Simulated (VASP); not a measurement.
# A VASP study of VO2 (LDA + U): structure first, properties next

What structure and properties does LDA + U give VO2, and how near are they to the measured ones? The steps: relaxing cell and atoms (LDA + U), single point with fields (LDA + U), bands along the symmetry lines (LDA + U), density of states (LDA + U), vibrations at Γ (LDA + U), optical spectrum (LDA + U) and core-level energies (LDA + U). The start is a cell from a database of measured crystal structures.

Calculated with VASP 6.6.1; LDA, DFT+U (V d 4 eV), spin-polarised from a ferromagnetic start; plane waves and PAW (V_sv, O).

**What experiment says.**

“Molecular orbital formation and metastable short-range ordered structure in VO2” (2023, arxiv:2310.10193) reports for VO2, monoclinic M1, by synchrotron single-crystal XRD (untwinned single crystal, 100 K): lattice constant a (a of monoclinic cell) 5.7394 ± 0.0002 Å; lattice constant c (c of monoclinic cell) 5.3801 ± 0.0002 Å.

“Anisotropic Infrared Response of Vanadium Dioxide Microcrystals” (2013, arxiv:1307.6022) quotes from earlier work for VO2, monoclinic M1 (bulk crystal): band gap (band gap of insulating phase, approximate) about 0.6 eV [rounded literature value quoted in passing in the theory part].

## 1. The starting structure

Before any relaxation, the start is as follows. The structure is monoclinic, space group P2_1/c (No. 14). The conventional cell has a = 5.356 Å, b = 4.525 Å, c = 5.382 Å, α = 90.00°, β = 115.22°, γ = 90.00°. Nearest to V lie 6 O at 1.76 to 2.09 Å. Nearest to O lie 3 V at 1.85 to 2.02 Å. Nearest to O lie 3 V at 1.76 to 2.09 Å. Farther neighbours and most contacts between anions are not listed.

As a file:

```
V O
1.0
     5.35602    0.00000    0.00000
     0.00000    4.52539    0.00000
    -2.29347    0.00000    4.86928
V O
4 8
Direct
  0.23890 0.02019 0.21244
  0.76110 0.52019 0.28756
  0.76110 0.97981 0.78756
  0.23890 0.47981 0.71244
  0.10430 0.78780 0.89880
  0.89570 0.28780 0.60120
  0.89570 0.21220 0.10120
  0.10430 0.71220 0.39880
  0.40580 0.29300 0.10400
  0.59420 0.79300 0.39600
  0.59420 0.70700 0.89600
  0.40580 0.20700 0.60400
```

## 2. Relaxing cell and atoms (LDA + U)

The start need not lie at this functional's minimum. ISIF = 3 frees volume, shape and positions, and EDIFFG sets the threshold on forces and stress at which the search stops. LDA, the lowest rung, knows the local density alone. A Hubbard U penalises fractional filling of the localised shell, which semilocal functionals favour.

File INCAR:

```
SYSTEM = VO2
PREC = Accurate
ENCUT = 520
EDIFF = 1E-06
NELM = 100
ISMEAR = 0
SIGMA = 0.05
LREAL = .FALSE.
ALGO = Normal
GGA = CA
NBANDS = 68
ISPIN = 2
MAGMOM = 2 2 2 2 0 0 0 0 0 0 0 0
LDAU = .TRUE.
LDAUTYPE = 2
LDAUL = 2 -1
LDAUU = 4 0
LDAUJ = 0 0
LDAUPRINT = 1
LASPH = .TRUE.
LMAXMIX = 4
LORBIT = 11
LWAVE = .FALSE.
LCHARG = .FALSE.
KPAR = 8
IBRION = 2
NSW = 60
ISIF = 3
EDIFFG = -0.01
```

File POSCAR:

```
VO2
1.0
    5.3560223591      0.0000000000      0.0000000000
    0.0000000000      4.5253920000      0.0000000000
   -2.2934670346      0.0000000000      4.8692806705
V O
4 8
Direct
    0.2389000000      0.0201900000      0.2124400000
    0.7611000000      0.5201900000      0.2875600000
    0.7611000000      0.9798100000      0.7875600000
    0.2389000000      0.4798100000      0.7124400000
    0.1043000000      0.7878000000      0.8988000000
    0.8957000000      0.2878000000      0.6012000000
    0.8957000000      0.2122000000      0.1012000000
    0.1043000000      0.7122000000      0.3988000000
    0.4058000000      0.2930000000      0.1040000000
    0.5942000000      0.7930000000      0.3960000000
    0.5942000000      0.7070000000      0.8960000000
    0.4058000000      0.2070000000      0.6040000000
```

File KPOINTS:

```
Automatic mesh
0
Gamma
4 4 4
0 0 0
```

PAW data sets: V_sv and O (LDA family, release 64).

On the command line:

```bash
> mpirun -np 8 vasp_std
```

The program printed:

```text
[banner, memory and clock lines left out]
running    8 mpi-ranks, on    1 nodes
 distrk:  each k-point on    1 cores,    8 groups
 distr:  one band on    1 cores,    1 groups

 POSCAR found type information on POSCAR V O
 POSCAR found :  2 types and      12 ions
|                                                                             |
|           W    W    AA    RRRRR   N    N  II  N    N   GGGG   !!!           |
|           W    W   A  A   R    R  NN   N  II  NN   N  G    G  !!!           |
|           W    W  A    A  R    R  N N  N  II  N N  N  G       !!!           |
|           W WW W  AAAAAA  RRRRR   N  N N  II  N  N N  G  GGG   !            |
|           WW  WW  A    A  R   R   N   NN  II  N   NN  G    G                |
|           W    W  A    A  R    R  N    N  II  N    N   GGGG   !!!           |
|                                                                             |
|     For optimal performance we recommend to set                             |
|       NCORE = 2 up to number-of-cores-per-socket                            |
|     NCORE specifies how many cores store one orbital (NPAR=cpu/NCORE).      |
|     This setting can greatly improve the performance of VASP for DFT.       |
|     The default, NCORE=1 might be grossly inefficient on modern             |
|     multi-core architectures or massively parallel machines. Do your        |
|     Unfortunately you need to use the default for GW and RPA                |
|     calculations (for HF NCORE is supported but not extensively tested      |
|     yet).                                                                   |
|                                                                             |

 LDA part: xc-table for (Slater(with rela. corr.)+CA(PZ))
 , standard interpolation
 POSCAR, INCAR and KPOINTS ok, starting setup
 FFT: planning ... GRIDC
 FFT: planning ... GRID_SOFT
 FFT: planning ... GRID
 WAVECAR not read
 entering main loop
       N       E                     dE             d eps       ncg     rms          rms(c)
DAV:   1     0.144695988532E+04    0.14470E+04   -0.56690E+04  8208   0.163E+03
DAV:   2     0.174960299548E+02   -0.14295E+04   -0.13345E+04  8588   0.522E+02
DAV:   3    -0.128645822096E+03   -0.14614E+03   -0.14287E+03  8812   0.177E+02
DAV:   4    -0.132224575777E+03   -0.35788E+01   -0.35575E+01  9844   0.275E+01
DAV:   5    -0.132274346920E+03   -0.49771E-01   -0.49700E-01  9544   0.337E+00    0.715E+01
DAV:   6    -0.104074114699E+03    0.28200E+02   -0.15923E+02 10584   0.847E+01    0.300E+01
DAV:   7    -0.101819523069E+03    0.22546E+01   -0.62947E+01  9224   0.617E+01    0.302E+01
DAV:   8    -0.991808607332E+02    0.26387E+01   -0.53714E+00  8644   0.168E+01    0.960E+00
DAV:   9    -0.990494450810E+02    0.13142E+00   -0.13677E+00 10180   0.795E+00    0.289E+00
DAV:  10    -0.990680654185E+02   -0.18620E-01   -0.36427E-01  8272   0.346E+00    0.208E+00
DAV:  11    -0.991037013023E+02   -0.35636E-01   -0.72265E-02  8660   0.686E-01    0.192E+00
DAV:  12    -0.990730875455E+02    0.30614E-01   -0.63012E-02  8900   0.533E-01    0.171E+00
DAV:  13    -0.990327921724E+02    0.40295E-01   -0.35555E-01 10052   0.125E+00    0.139E+00
DAV:  14    -0.990247229419E+02    0.80692E-02   -0.19830E-01  8472   0.126E+00    0.112E+00
DAV:  15    -0.989640449766E+02    0.60678E-01   -0.48732E-01  9072   0.209E+00    0.138E+00
DAV:  16    -0.988726114233E+02    0.91434E-01   -0.26300E-01  9892   0.158E+00    0.175E+00
DAV:  17    -0.988582303980E+02    0.14381E-01   -0.12342E-02  8328   0.436E-01    0.185E+00
DAV:  18    -0.989083011783E+02   -0.50071E-01   -0.44079E-02  9840   0.692E-01    0.167E+00
DAV:  19    -0.990495409103E+02   -0.14124E+00   -0.83775E-01  9780   0.283E+00    0.133E+00
DAV:  20    -0.991323026077E+02   -0.82762E-01   -0.59781E-01  9748   0.174E+00    0.163E+00
DAV:  21    -0.991245420833E+02    0.77605E-02   -0.13429E-02  8240   0.506E-01    0.152E+00
DAV:  22    -0.991148618635E+02    0.96802E-02   -0.73397E-03 10696   0.183E-01    0.149E+00
DAV:  23    -0.990856074925E+02    0.29254E-01   -0.73172E-02 10032   0.584E-01    0.146E+00
DAV:  25    -0.989895438202E+02    0.10487E-01   -0.35381E-02  8892   0.614E-01    0.168E+00
DAV:  26    -0.988563050297E+02    0.13324E+00   -0.70079E-01 10192   0.240E+00    0.257E+00
DAV:  27    -0.989287212416E+02   -0.72416E-01   -0.20136E-01  9512   0.162E+00    0.207E+00
DAV:  28    -0.989424027844E+02   -0.13682E-01   -0.21038E-02  9972   0.452E-01    0.201E+00
DAV:  29    -0.989805876040E+02   -0.38185E-01   -0.97581E-02 10104   0.879E-01    0.183E+00
DAV:  30    -0.990548319472E+02   -0.74244E-01   -0.62398E-01 10112   0.205E+00    0.169E+00
DAV:  31    -0.990688181323E+02   -0.13986E-01   -0.44359E-02  8824   0.639E-01    0.167E+00
[...]
DAV:  89    -0.991844162707E+02    0.11298E-02   -0.12045E-04  7692   0.227E-02    0.125E+00
DAV:  90    -0.991730018588E+02    0.11414E-01   -0.11341E-02 10144   0.228E-01    0.121E+00
DAV:  91    -0.991172644193E+02    0.55737E-01   -0.66242E-01  9808   0.213E+00    0.135E+00
DAV:  92    -0.991173260162E+02   -0.61597E-04   -0.12509E-02  8192   0.547E-01    0.134E+00
DAV:  93    -0.991054914111E+02    0.11835E-01   -0.16393E-02 10368   0.357E-01    0.140E+00
DAV:  94    -0.991217483379E+02   -0.16257E-01   -0.25029E-02 10060   0.478E-01    0.130E+00
DAV:  95    -0.991523870277E+02   -0.30639E-01   -0.74564E-02 10092   0.755E-01    0.124E+00
DAV:  96    -0.992002011342E+02   -0.47814E-01   -0.22399E-01 10072   0.120E+00    0.130E+00
DAV:  97    -0.992003027403E+02   -0.10161E-03   -0.41838E-03  8216   0.328E-01    0.128E+00
DAV:  98    -0.991997168704E+02    0.58587E-03   -0.38131E-05  9084   0.258E-02    0.128E+00
DAV:  99    -0.991998148478E+02   -0.97977E-04   -0.11591E-04  9044   0.366E-02    0.129E+00
DAV: 100    -0.992047749159E+02   -0.49601E-02   -0.28048E-03 10144   0.144E-01
|                                                                             |
|           W    W    AA    RRRRR   N    N  II  N    N   GGGG   !!!           |
|           W    W   A  A   R    R  NN   N  II  NN   N  G    G  !!!           |
|           W    W  A    A  R    R  N N  N  II  N N  N  G       !!!           |
|           W WW W  AAAAAA  RRRRR   N  N N  II  N  N N  G  GGG   !            |
|           WW  WW  A    A  R   R   N   NN  II  N   NN  G    G                |
|           W    W  A    A  R    R  N    N  II  N    N   GGGG   !!!           |
|                                                                             |
|     The electronic self-consistency was not achieved in the given           |
|     number of steps (NELM). The forces and other quantities evaluated       |
|     might not be reliable so examine the results carefully. If you find     |
|     spurious results, we suggest increasing NELM, if you were close to      |
|     convergence or switching to a different ALGO or adjusting the           |
|     density mixing parameters otherwise.                                    |
|                                                                             |

   1 F= -.99204775E+02 E0= -.99204028E+02  d E =-.992048E+02  mag=     4.0000
 curvature:   0.00 expect dE= 0.000E+00 dE for cont linesearch  0.000E+00
 trial: gam= 0.00000 g(F)=  0.133E+01 g(S)=  0.130E+00 ort = 0.000E+00 (trialstep = 0.100E+01)
 search vector abs. value=  0.146E+01
 bond charge predicted
       N       E                     dE             d eps       ncg     rms          rms(c)
DAV:   1    -0.944861892418E+02    0.47136E+01   -0.28429E+02  9904   0.194E+02    0.854E+00
DAV:   2    -0.100269301965E+03   -0.57831E+01   -0.62369E+01  8160   0.392E+01    0.914E+00
DAV:   3    -0.100173648686E+03    0.95653E-01   -0.11388E+00  8564   0.809E+00    0.428E+00
DAV:   4    -0.100101219848E+03    0.72429E-01   -0.27213E-01  9608   0.398E+00    0.278E+00
DAV:   5    -0.100108731601E+03   -0.75118E-02   -0.14178E-01  8640   0.255E+00    0.878E-01
DAV:   6    -0.100123761386E+03   -0.15030E-01   -0.38136E-02  8488   0.982E-01    0.758E-01
DAV:   7    -0.100136778742E+03   -0.13017E-01   -0.25236E-02 10016   0.498E-01    0.669E-01
DAV:   8    -0.100156000865E+03   -0.19222E-01   -0.60044E-02  9636   0.758E-01    0.599E-01
DAV:   9    -0.100184016366E+03   -0.28016E-01   -0.16106E-01  9432   0.129E+00    0.516E-01
DAV:  10    -0.100204460180E+03   -0.20444E-01   -0.11654E-01  9456   0.105E+00    0.457E-01
DAV:  11    -0.100227982176E+03   -0.23522E-01   -0.23117E-01  9352   0.146E+00    0.377E-01
DAV:  12    -0.100235678782E+03   -0.76966E-02   -0.31322E-02  9348   0.578E-01    0.366E-01
DAV:  13    -0.100253338561E+03   -0.17660E-01   -0.30398E-01  9896   0.172E+00    0.289E-01
DAV:  14    -0.100262292633E+03   -0.89541E-02   -0.11946E-01  9516   0.111E+00    0.232E-01
DAV:  15    -0.100267095842E+03   -0.48032E-02   -0.83068E-02  9936   0.855E-01    0.159E-01
DAV:  16    -0.100269083580E+03   -0.19877E-02   -0.30657E-02  9924   0.505E-01    0.131E-01
DAV:  17    -0.100268984597E+03    0.98983E-04   -0.72296E-03  8828   0.384E-01    0.202E-01
DAV:  18    -0.100270968462E+03   -0.19839E-02   -0.23884E-02  9372   0.523E-01    0.840E-02
DAV:  19    -0.100269892353E+03    0.10761E-02   -0.34028E-03  8384   0.311E-01    0.204E-01
DAV:  20    -0.100271063976E+03   -0.11716E-02   -0.81267E-03  8860   0.308E-01    0.136E-01
DAV:  21    -0.100271394220E+03   -0.33024E-03   -0.71930E-03  9488   0.273E-01    0.136E-01
DAV:  22    -0.100271773383E+03   -0.37916E-03   -0.38958E-03  9644   0.190E-01    0.100E-01
DAV:  23    -0.100272020807E+03   -0.24742E-03   -0.25406E-03  9052   0.159E-01    0.674E-02
DAV:  24    -0.100272137773E+03   -0.11697E-03   -0.10300E-03  9596   0.105E-01    0.343E-02
DAV:  25    -0.100272180735E+03   -0.42962E-04   -0.94117E-04  8844   0.107E-01    0.254E-02
DAV:  26    -0.100272190872E+03   -0.10137E-04   -0.12142E-04  8392   0.384E-02    0.206E-02
DAV:  27    -0.100272187846E+03    0.30258E-05   -0.12745E-04  7752   0.341E-02    0.219E-02
DAV:  28    -0.100272202433E+03   -0.14587E-04   -0.27598E-05  6648   0.256E-02    0.795E-03
DAV:  29    -0.100272203621E+03   -0.11883E-05   -0.87509E-06  5460   0.111E-02    0.459E-03
DAV:  30    -0.100272204043E+03   -0.42203E-06   -0.14090E-06  4388   0.629E-03
   2 F= -.10027220E+03 E0= -.10027220E+03  d E =-.106743E+01  mag=     4.0000
[... from here on, the cycles between the ionic steps are left out ...]
   3 F= -.10028383E+03 E0= -.10028383E+03  d E =-.107905E+01  mag=     4.0000
   4 F= -.10028941E+03 E0= -.10028941E+03  d E =-.108464E+01  mag=     4.0000
   5 F= -.10057894E+03 E0= -.10057894E+03  d E =-.289525E+00  mag=     4.0000
   6 F= -.10058478E+03 E0= -.10058478E+03  d E =-.295367E+00  mag=     4.0000
   7 F= -.10073830E+03 E0= -.10073830E+03  d E =-.153515E+00  mag=     4.0000
   8 F= -.10074712E+03 E0= -.10074712E+03  d E =-.162338E+00  mag=     4.0000
   9 F= -.10076389E+03 E0= -.10076389E+03  d E =-.167741E-01  mag=     4.0000
  10 F= -.10076552E+03 E0= -.10076552E+03  d E =-.184050E-01  mag=     4.0000
  11 F= -.10077201E+03 E0= -.10077201E+03  d E =-.648575E-02  mag=     4.0000
  12 F= -.10077202E+03 E0= -.10077202E+03  d E =-.649162E-02  mag=     4.0000
  13 F= -.10077354E+03 E0= -.10077354E+03  d E =-.152161E-02  mag=     4.0000
  14 F= -.10077373E+03 E0= -.10077373E+03  d E =-.171836E-02  mag=     4.0000
  15 F= -.10077405E+03 E0= -.10077405E+03  d E =-.311771E-03  mag=     4.0000
  16 F= -.10077405E+03 E0= -.10077405E+03  d E =-.311772E-03  mag=     4.0000
  17 F= -.10077432E+03 E0= -.10077432E+03  d E =-.274488E-03  mag=     4.0000
  18 F= -.10077444E+03 E0= -.10077444E+03  d E =-.390127E-03  mag=     4.0000
  19 F= -.10077457E+03 E0= -.10077457E+03  d E =-.136921E-03  mag=     4.0000
  20 F= -.10077459E+03 E0= -.10077459E+03  d E =-.154161E-03  mag=     4.0000
  21 F= -.10077469E+03 E0= -.10077469E+03  d E =-.100335E-03  mag=     4.0000
  22 F= -.10077481E+03 E0= -.10077481E+03  d E =-.220264E-03  mag=     4.0000
  23 F= -.10077490E+03 E0= -.10077490E+03  d E =-.897570E-04  mag=     4.0000
  24 F= -.10077506E+03 E0= -.10077506E+03  d E =-.249404E-03  mag=     4.0000
  25 F= -.10077508E+03 E0= -.10077508E+03  d E =-.267993E-03  mag=     4.0000
  26 F= -.10077514E+03 E0= -.10077514E+03  d E =-.617857E-04  mag=     4.0000
  27 F= -.10077515E+03 E0= -.10077515E+03  d E =-.719284E-04  mag=     4.0000
 curvature:  -1.35 expect dE=-0.979E-04 dE for cont linesearch -0.535E-07
 trial: gam= 0.45240 g(F)=  0.637E-04 g(S)=  0.902E-05 ort = 0.457E-05 (trialstep = 0.610E+00)
 search vector abs. value=  0.185E-03
 bond charge predicted
       N       E                     dE             d eps       ncg     rms          rms(c)
DAV:   1    -0.100775108840E+03    0.41006E-04   -0.16003E-02  9120   0.966E-01    0.352E-02
DAV:   2    -0.100775191274E+03   -0.82434E-04   -0.90981E-04  8160   0.161E-01    0.216E-02
DAV:   3    -0.100775188528E+03    0.27466E-05   -0.99741E-06  9276   0.196E-02    0.123E-02
DAV:   4    -0.100775186565E+03    0.19629E-05   -0.27794E-06  5380   0.154E-02    0.586E-03
DAV:   5    -0.100775186755E+03   -0.19081E-06   -0.10287E-06  4080   0.673E-03
  28 F= -.10077519E+03 E0= -.10077519E+03  d E =-.368183E-04  mag=     4.0000
 trial-energy change:   -0.000037  1 .order   -0.000036   -0.000046   -0.000027
 step:   1.4594(harm=  1.4594)  dis= 0.00110  next Energy=  -100.775204 (dE=-0.546E-04)
 reached required accuracy - stopping structural energy minimisation
```

Elapsed: 12 min, on 8 MPI ranks of Intel Xeon 6975P-C (Granite Rapids), shared host; peak memory 3.6 GiB; 1.6 h of CPU time.

The logs omit lines about the potential files and the build; timing stands in the text.

(Part 1 of 8 ends here.)

[Lines on the potential files, build, host, timing and source positions are cut from VASP's logs without a mark.]

[Logs are printed without paths, hosts, clocks, repeated set-up lines and the standing remarks that a program may print on its own settings, such as how far it seeks lower states.]

[Hosts, paths, dates, database ids (printed as entryN), source tags and the programs' standing remarks are cut or masked in the printed files.]

[A measured line is paired with the nearest computed mode of its activity, which favours agreement.]

[In band tables of VASP the shares of atoms and orbitals are scaled to a sum of 1 inside the atoms' spheres.]
